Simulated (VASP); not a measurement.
# VASP 6.6.1 run: LaP

INCAR

```
LREAL = .TRUE.
LWAVE = .FALSE.
EDIFF = 1E-7
SIGMA = 0.02
GGA = PE
ISMEAR = -1
LASPH = .TRUE.
NSW = 0
PREC = Accurate
NBANDS = 15
IBRION = -1
NELM = 120
ISIF = 2
ENCUT = 600
LCHARG = .FALSE.
```

KPOINTS

```
KPOINTS created by Atomic Simulation Environment
0
Gamma
8 8 8
0 0 0
```

POSCAR

```
La P
 1.0000000000000000
     0.0000000000000000    2.8661272265000002    3.0374387733999999
     2.8661272265000002    0.0000000000000000    3.0374387733999999
     2.8661272265000002    2.8661272265000002    0.0000000000000000
 La  P
   1   1
Cartesian
  0.0000000000000000  0.0000000000000000  0.0000000000000000
  2.8661272265000002  2.8661272265000002  3.0374387733999999
```

The recommended PBE PAW datasets give the neutral cell 16 valence electrons.

Command

```
mpirun -np 1 vasp_std
```

OSZICAR

```
N       E                     dE             d eps       ncg     rms          rms(c)
DAV:   1     0.127141650581E+03    0.12714E+03   -0.64593E+03  1826   0.158E+03
DAV:   2     0.131500272190E+01   -0.12583E+03   -0.11147E+03  2159   0.207E+02
DAV:   3    -0.127816759896E+02   -0.14097E+02   -0.13447E+02  2537   0.105E+02
DAV:   4    -0.135265721851E+02   -0.74490E+00   -0.74040E+00  3283   0.192E+01
DAV:   5    -0.135445607300E+02   -0.17989E-01   -0.17985E-01  2255   0.280E+00    0.466E+00
DAV:   6    -0.132367626095E+02    0.30780E+00   -0.10861E+00  2913   0.491E+00    0.317E+00
DAV:   7    -0.132353628492E+02    0.13998E-02   -0.10150E-01  2678   0.220E+00    0.156E+00
DAV:   8    -0.132438541124E+02   -0.84913E-02   -0.34143E-02  2848   0.189E+00    0.239E-01
DAV:   9    -0.132438452702E+02    0.88423E-05   -0.28523E-03  3044   0.656E-01    0.155E-01
DAV:  10    -0.132438508526E+02   -0.55824E-05   -0.41157E-04  3038   0.242E-01    0.382E-02
DAV:  11    -0.132438503325E+02    0.52013E-06   -0.15853E-04  3135   0.116E-01    0.168E-02
DAV:  12    -0.132438465398E+02    0.37927E-05   -0.13120E-05  2337   0.209E-02    0.527E-03
DAV:  13    -0.132438466559E+02   -0.11612E-06   -0.29993E-06  2864   0.124E-02    0.197E-03
DAV:  14    -0.132438466577E+02   -0.18038E-08   -0.55163E-08  1474   0.204E-03
   1 F= -.13243847E+02 E0= -.13243560E+02  d E =-.574264E-03
```

From OUTCAR

```
k-points           NKPTS =     59   k-points in BZ     NKDIM =     59   number of bands    NBANDS=     15

   NELECT =      16.0000    total number of electrons

   dimension x,y,z NGX =    36 NGY =   36 NGZ =   32
   dimension x,y,z NGXF=    72 NGYF=   72 NGZF=   64

  energy-cutoff  :      600.00
  volume of cell :       49.90
      direct lattice vectors                 reciprocal lattice vectors
     0.000000000  2.866127227  3.037438773    -0.174451432  0.174451432  0.164612372
     2.866127227  0.000000000  3.037438773     0.174451432 -0.174451432  0.164612372
     2.866127227  2.866127227  0.000000000     0.174451432  0.174451432 -0.164612372

 k-points in reciprocal lattice and weights: KPOINTS created by Atomic Simulation Env
   0.00000000  0.00000000  0.00000000       0.002
   0.12500000 -0.00000000  0.00000000       0.016
   0.25000000 -0.00000000  0.00000000       0.016
   0.37500000  0.00000000  0.00000000       0.016
   0.50000000 -0.00000000  0.00000000       0.008
   0.12500000  0.12500000  0.00000000       0.004
   0.25000000  0.12500000  0.00000000       0.016
   0.37500000  0.12500000  0.00000000       0.016
   ...

 E-fermi :   7.3818

 k-point     1 :       0.0000    0.0000    0.0000
  band No.  band energies     occupation
      1     -24.0805      2.00000
      2      -7.6117      2.00000
      3      -7.6095      2.00000
      4      -7.5731      2.00000
      5      -2.0310      2.00000
      6       7.2804      1.98751
      7       7.5238      0.00164
      8       7.5241      0.00162
      9       8.7475      0.00000
     10       9.2957      0.00000
     11       9.2990      0.00000
     12       9.7373      0.00000
     13      10.2366      0.00000
     14      10.3057      0.00000
     15      11.0187      0.00000

 k-point     2 :       0.1250   -0.0000    0.0000
  band No.  band energies     occupation
      1     -24.0693      2.00000
      2      -7.7761      2.00000
      3      -7.6138      2.00000
      4      -7.5968      2.00000
      5      -1.7574      2.00000
      6       6.6759      2.00000
      7       6.9265      2.00000
      8       7.0178      2.00000
      9       8.9992      0.00000
     10       9.3490      0.00000
     11       9.5110      0.00000
     12      10.1973      0.00000
     13      10.5513      0.00000
     14      10.5545      0.00000
     15      11.0373      0.00000

 k-point     3 :       0.2500   -0.0000    0.0000
  band No.  band energies     occupation
      1     -24.0420      2.00000
      2      -8.1464      2.00000
      3      -7.6354      2.00000
      4      -7.6240      2.00000
      5      -1.1106      2.00000
      6       5.4910      2.00000
      7       6.1411      2.00000
      8       6.2196      2.00000
      9       9.3235      0.00000
     10       9.8148      0.00000
     11       9.9987      0.00000
     12      10.6551      0.00000
     13      10.7844      0.00000
     14      10.8342      0.00000
     15      11.0446      0.00000

 ...

  Total        4.2749904      4.2749904      0.8388126      0.0000000      0.0000000      0.0000000
  in kB      137.2515533    137.2515533     26.9306660      0.0000000      0.0000000      0.0000000
  external PRESSURE =     100.4779242 kB  Pullay stress =       0.0000000 kB

 POSITION                                       TOTAL-FORCE (eV/Angst)
 -----------------------------------------------------------------------------------
      0.00000      0.00000      0.00000         0.000000     -0.000000     -0.000000
      2.86613      2.86613      3.03744        -0.000000      0.000000      0.000000
 -----------------------------------------------------------------------------------
    total drift:                                0.000000      0.000000      0.000000

  FREE ENERGIE OF THE ION-ELECTRON SYSTEM (eV)
  ---------------------------------------------------
  free  energy   TOTEN  =       -13.2438466577 eV

  energy  without entropy=      -13.2432723934  energy(sigma->0) =      -13.24355953
```

It converged. Results: gap between bands v and c on the k mesh -0.19 eV (bands overlap: a metal); least direct gap on the k mesh 0.00 eV; pressure 10.0 GPa. Band v is the last that the valence electrons fill when counted band by band, and c is the next.

On sound settings PBE gives a gap of -0.19 eV on its mesh and a pressure of 9.7 GPa for the intended cell.

The run took about 1.7 min on one core of a shared host (Intel Xeon Platinum 8488C) and held 0.2 GiB at most.
